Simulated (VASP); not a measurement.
# BaSO4 (F-43m) in VASP: single point with PBEsol

Aim: the single point of BaSO4 with PBEsol.

Program: VASP 6.6.1. These are calculated values, not measurements. Logs are shortened: lines on timing, memory, paths and dates and some standing lists are left out, and cuts for length are marked.

## Step 1: The cell of the first run

Symmetry: F-43m, No. 216, cubic system. The conventional cell has a = 7.398 Å, b = 7.398 Å, c = 7.398 Å, α = 90.00°, β = 90.00°, γ = 90.00°. Ba (site symmetry -43m) has 12 O at 3.09 Å and 6 S at 3.70 Å within 4.1 Å. Within 2.0 Å of S (site symmetry -43m) lie 4 O at 1.49 Å. Within 2.0 Å of O (site symmetry 3m) lie 1 S at 1.49 Å.

## Step 2: Single point, PBEsol

Input file INCAR:

```
PREC = Accurate ; ENCUT = 520
EDIFF = 1E-6 ; ISMEAR = 0
SIGMA = 0.01 ; LREAL = F
LASPH = T ; NELM = 80
ALGO = Normal ; ISIF = 2
LWAVE = F ; LCHARG = F
GGA = PS ; NBANDS = 29
```

Input file KPOINTS:

```
regular mesh
0
Gamma
  4 4 4
```

Input file POSCAR:

```
BaSO4
1.0
    0.0000000000      3.6987800000      3.6987800000
    3.6987800000      0.0000000000      3.6987800000
    3.6987800000      3.6987800000      0.0000000000
Ba S O
1 1 4
Direct
    0.5000000000      0.5000000000      0.5000000000
    0.0000000000      0.0000000000      0.0000000000
    0.1163880000      0.1163880000      0.1163880000
    0.6508360000      0.1163880000      0.1163880000
    0.1163880000      0.6508360000      0.1163880000
    0.1163880000      0.1163880000      0.6508360000
```

Potentials or basis: VASP PAW PBE potentials, release 64 (Ba_sv, S, O).

The run is started by

```bash
$ cat potpaw_PBE.64/Ba_sv/POTCAR potpaw_PBE.64/S/POTCAR potpaw_PBE.64/O/POTCAR > POTCAR
$ mpirun -np 1 vasp_std > vasp.out
```

OUTCAR:

```text
PREC = Accurate
   ENCUT = 520
   EDIFF = 1E-6
   ISMEAR = 0
   LREAL = F
   LASPH = T
   NELM = 80
   ISIF = 2
   GGA = PS

 ion  position               nearest neighbor table
   1  0.500  0.500  0.500-   3 3.09   5 3.09   3 3.09   4 3.09   3 3.09   4 3.09   5 3.09   6 3.09
                             5 3.09   6 3.09   6 3.09   4 3.09   2 3.70   2 3.70   2 3.70   2 3.70
   2  0.000  0.000  0.000-   3 1.49   4 1.49   5 1.49   6 1.49   1 3.70   1 3.70   1 3.70   1 3.70
                             1 3.70   1 3.70
   3  0.116  0.116  0.116-   2 1.49   1 3.09   1 3.09   1 3.09
   4  0.651  0.116  0.116-   2 1.49   1 3.09   1 3.09   1 3.09
   5  0.116  0.651  0.116-   2 1.49   1 3.09   1 3.09   1 3.09
   6  0.116  0.116  0.651-   2 1.49   1 3.09   1 3.09   1 3.09

  LATTYP: Found a face centered cubic cell.
 ALAT       =     7.3975600000

  Lattice vectors:

 A1 = (   0.0000000000,   3.6987800000,   3.6987800000)
 A2 = (   3.6987800000,   0.0000000000,   3.6987800000)
 A3 = (   3.6987800000,   3.6987800000,   0.0000000000)

Analysis of symmetry for initial positions (statically):
=====================================================================
 Subroutine PRICEL returns:
 Original cell was already a primitive cell.

 Routine SETGRP: Setting up the symmetry group for a
 face centered cubic supercell.

 Subroutine GETGRP returns: Found 24 space group operations
 (whereof 24 operations were pure point group operations)
 out of a pool of 48 trial point group operations.

The static configuration has the point symmetry T_d .

Analysis of symmetry for dynamics (positions and initial velocities):
=====================================================================
 Subroutine PRICEL returns:
 Original cell was already a primitive cell.

 Routine SETGRP: Setting up the symmetry group for a
 face centered cubic supercell.

 Subroutine GETGRP returns: Found 24 space group operations
 (whereof 24 operations were pure point group operations)
 out of a pool of 48 trial point group operations.

The dynamic configuration has the point symmetry T_d .

 Subroutine INISYM returns: Found 24 space group operations
 (whereof 24 operations are pure point group operations),
 and found     1 'primitive' translations

----------------------------------------------------------------------------------------

                                     Primitive cell

  volume of cell :     101.2058

  direct lattice vectors                    reciprocal lattice vectors
[... 81 lines left out ...]
   NSW    =      0    number of steps for IOM
   IBRION =     -1    ionic relax: 0-MD 1-quasi-New 2-CG
   NFREE  =      0    steps in history (QN), initial steepest desc. (CG)
   ISIF   =      2    stress and relaxation
   ISYM   =      2    0-nonsym 1-usesym 2-fastsym
   POTIM  = 0.5000    time-step for ionic-motion
   TEBEG  =    0.0;   TEEND  =   0.0 temperature during run
   PSTRESS=    0.0 pullay stress
   NELECT =      40.0000    total number of electrons
   NUPDOWN=      -1.0000    fix difference up-down
   EMIN   =  10.00;   EMAX   =-10.00  energy-range for DOS
   EFERMI =   0.00;   METHOD = LEGACY
   ISMEAR =     0;   SIGMA  =   0.01  broadening in eV -4-tet -1-fermi 0-gaus
   EFERMI_NEDOS =   21; number of points for ismear=-14 and -15
   IALGO  =     38    algorithm
   IMIX   =      4    mixing-type and parameters
     AMIX     =   0.40;   BMIX     =  1.00
     AMIX_MAG =   1.60;   BMIX_MAG =  1.00
  volume/ion in A,a.u.               =      16.87       113.83
  Fermi-wavevector in a.u.,A,eV,Ry     =   1.201415  2.270345 19.638617  1.443398
  Thomas-Fermi vector in A             =   2.337224
   LORBIT       =      0    0 simple, 1 ext, 2 COOP (PROOUT), +10 PAW based schemes
   GGA     = PS    functional components
   LHFCALC =     F    Hartree Fock is set to
   AEXX    =    0.0000 exact exchange contribution
   IVDW    =     0    specifies the selected vdW correction
   LEPSILON=     F    determine dielectric tensor
   LRPA    =     F    only Hartree local field effects (RPA)
 non-spin polarized calculation
 Gauss-broadening in eV      SIGMA  =   0.01
  energy-cutoff  :      520.00
  volume of cell :      101.21
 maximum number of plane-waves:      2764
 NGX is ok and might be reduce to    40
   NGX = 19   NGY = 19   NGZ = 19

 number of electron      40.0000003 magnetization

 Free energy of the ion-electron system (eV)
  ---------------------------------------------------
  ext. energy  EPLUGINS =         0.00000000
  ---------------------------------------------------
  free energy    TOTEN  =       -40.38048900 eV

  energy without entropy =      -40.38048900  energy(sigma->0) =      -40.38048900

 E-fermi :   0.8237     XC(G=0):  -9.0072

 val. band max:        0.7571184177   @ k =   0.5000   0.0000   0.0000
 cond. band min:       5.1657589786   @ k =   0.0000   0.0000   0.0000
 fundamental gap:      4.4086405610
 Fermi energy:         0.8236948064

 k-point     1 :       0.0000    0.0000    0.0000
  band No.  band energies     occupation
      1     -25.1004      2.00000
      2     -22.0449      2.00000
      3     -17.6711      2.00000
      4     -17.6711      2.00000
      5     -17.6711      2.00000
      6     -10.1755      2.00000
[... 245 lines left out ...]
     28      10.2761      0.00000
     29      10.3760      0.00000

------------------------ aborting loop because EDIFF is reached ----------------------------------------

  FORCE on cell =-STRESS in cart. coord.  units (eV):
  Direction    XX          YY          ZZ          XY          YZ          ZX
  --------------------------------------------------------------------------------------
  -------------------------------------------------------------------------------------
  Total       -1.6275805     -1.6275805     -1.6275805     -0.0000000      0.0000000     -0.0000000
  in kB      -25.7660336    -25.7660336    -25.7660336     -0.0000000      0.0000000     -0.0000000
  external PRESSURE =     -25.7660336 kB  Pullay stress =       0.0000000 kB

 VOLUME and BASIS-vectors are now :
 -----------------------------------------------------------------------------
  energy-cutoff  :      520.00
  volume of cell :      101.21
      direct lattice vectors                 reciprocal lattice vectors
     0.000000000  3.698780000  3.698780000    -0.135179708  0.135179708  0.135179708
     3.698780000  0.000000000  3.698780000     0.135179708 -0.135179708  0.135179708
     3.698780000  3.698780000  0.000000000     0.135179708  0.135179708 -0.135179708

 POSITION                                       TOTAL-FORCE (eV/Angst)
 -----------------------------------------------------------------------------------
      3.69878      3.69878      3.69878        -0.000000     -0.000000     -0.000000
      0.00000      0.00000      0.00000        -0.000000     -0.000000     -0.000000
      0.86099      0.86099      0.86099        -0.056313     -0.056313     -0.056313
      0.86099      2.83779      2.83779        -0.056313      0.056313      0.056313
      2.83779      0.86099      2.83779         0.056313     -0.056313      0.056313
      2.83779      2.83779      0.86099         0.056313      0.056313     -0.056313
 -----------------------------------------------------------------------------------
    total drift:                               -0.000003     -0.000003     -0.000004

  FREE ENERGIE OF THE ION-ELECTRON SYSTEM (eV)
  ---------------------------------------------------
  free  energy   TOTEN  =       -40.3804890026 eV

  energy  without entropy=      -40.3804890026  energy(sigma->0) =      -40.38048900
```

OSZICAR:

```text
N       E                     dE             d eps       ncg     rms          rms(c)
DAV:   1     0.253686629512E+03    0.25369E+03   -0.20305E+04   464   0.125E+03
DAV:   2    -0.295998343632E+02   -0.28329E+03   -0.27685E+03   617   0.283E+02
DAV:   3    -0.452622121132E+02   -0.15662E+02   -0.15571E+02   571   0.716E+01
DAV:   4    -0.455721414159E+02   -0.30993E+00   -0.30958E+00   763   0.858E+00
DAV:   5    -0.455731908055E+02   -0.10494E-02   -0.10493E-02   553   0.480E-01    0.426E+01
DAV:   6    -0.404061771883E+02    0.51670E+01   -0.20299E+01   522   0.245E+01    0.202E+01
DAV:   7    -0.403907213270E+02    0.15456E-01   -0.12522E+00   592   0.643E+00    0.977E+00
DAV:   8    -0.403689358673E+02    0.21785E-01   -0.11708E-01   630   0.228E+00    0.690E-01
DAV:   9    -0.403715314080E+02   -0.25955E-02   -0.18868E-02   552   0.789E-01    0.371E-01
DAV:  10    -0.403789376661E+02   -0.74063E-02   -0.49192E-03   534   0.361E-01    0.208E-01
DAV:  11    -0.403803033285E+02   -0.13657E-02   -0.82429E-04   574   0.121E-01    0.341E-02
DAV:  12    -0.403804756127E+02   -0.17228E-03   -0.14587E-04   571   0.514E-02    0.285E-02
DAV:  13    -0.403804874897E+02   -0.11877E-04   -0.12376E-05   579   0.172E-02    0.393E-03
DAV:  14    -0.403804887559E+02   -0.12662E-05   -0.14121E-06   491   0.607E-03    0.293E-03
DAV:  15    -0.403804890026E+02   -0.24675E-06   -0.16818E-07   411   0.245E-03
   1 F= -.40380489E+02 E0= -.40380489E+02  d E =-.198568E-22
```

stdout:

```text
POSCAR found type information on POSCAR BaS O
 POSCAR found :  3 types and       6 ions
 scaLAPACK will be used
 -----------------------------------------------------------------------------
|                                                                             |
|                                                                             |
|     You enforced a specific xc type in the INCAR file but a different       |
|     I HOPE YOU KNOW WHAT YOU ARE DOING!                                     |
|                                                                             |
 -----------------------------------------------------------------------------

 LDA part: xc-table for (Slater+PW92), standard interpolation
 POSCAR, INCAR and KPOINTS ok, starting setup
 FFT: planning ... GRIDC
 FFT: planning ... GRID_SOFT
 FFT: planning ... GRID
 WAVECAR not read
 entering main loop
```

Wall time 28 s (1 thread of Intel Xeon Platinum 8259CL at 2.50GHz (Skylake/Cascade Lake), shared host); peak memory 0.24 GiB.

Results:

```
Free energy            : -40.3805 eV
Pressure               : -2.6 GPa
Largest force          : 0.098 eV/Å
Band gap on the k mesh : 4.41 eV (least direct gap 4.42 eV)
```

Forces in eV/Å, atoms in the order of the input:
```
Ba   0.000  0.000  0.000
S    0.000  0.000  0.000
O   -0.056 -0.056 -0.056
O   -0.056  0.056  0.056
O    0.056 -0.056  0.056
O    0.056  0.056 -0.056
```

Caveat: the PAW data sets were made with another functional, which shifts forces and pressure a little; spin-orbit coupling is left out, which moves the levels of the heavy elements. A k mesh can miss the band edges.
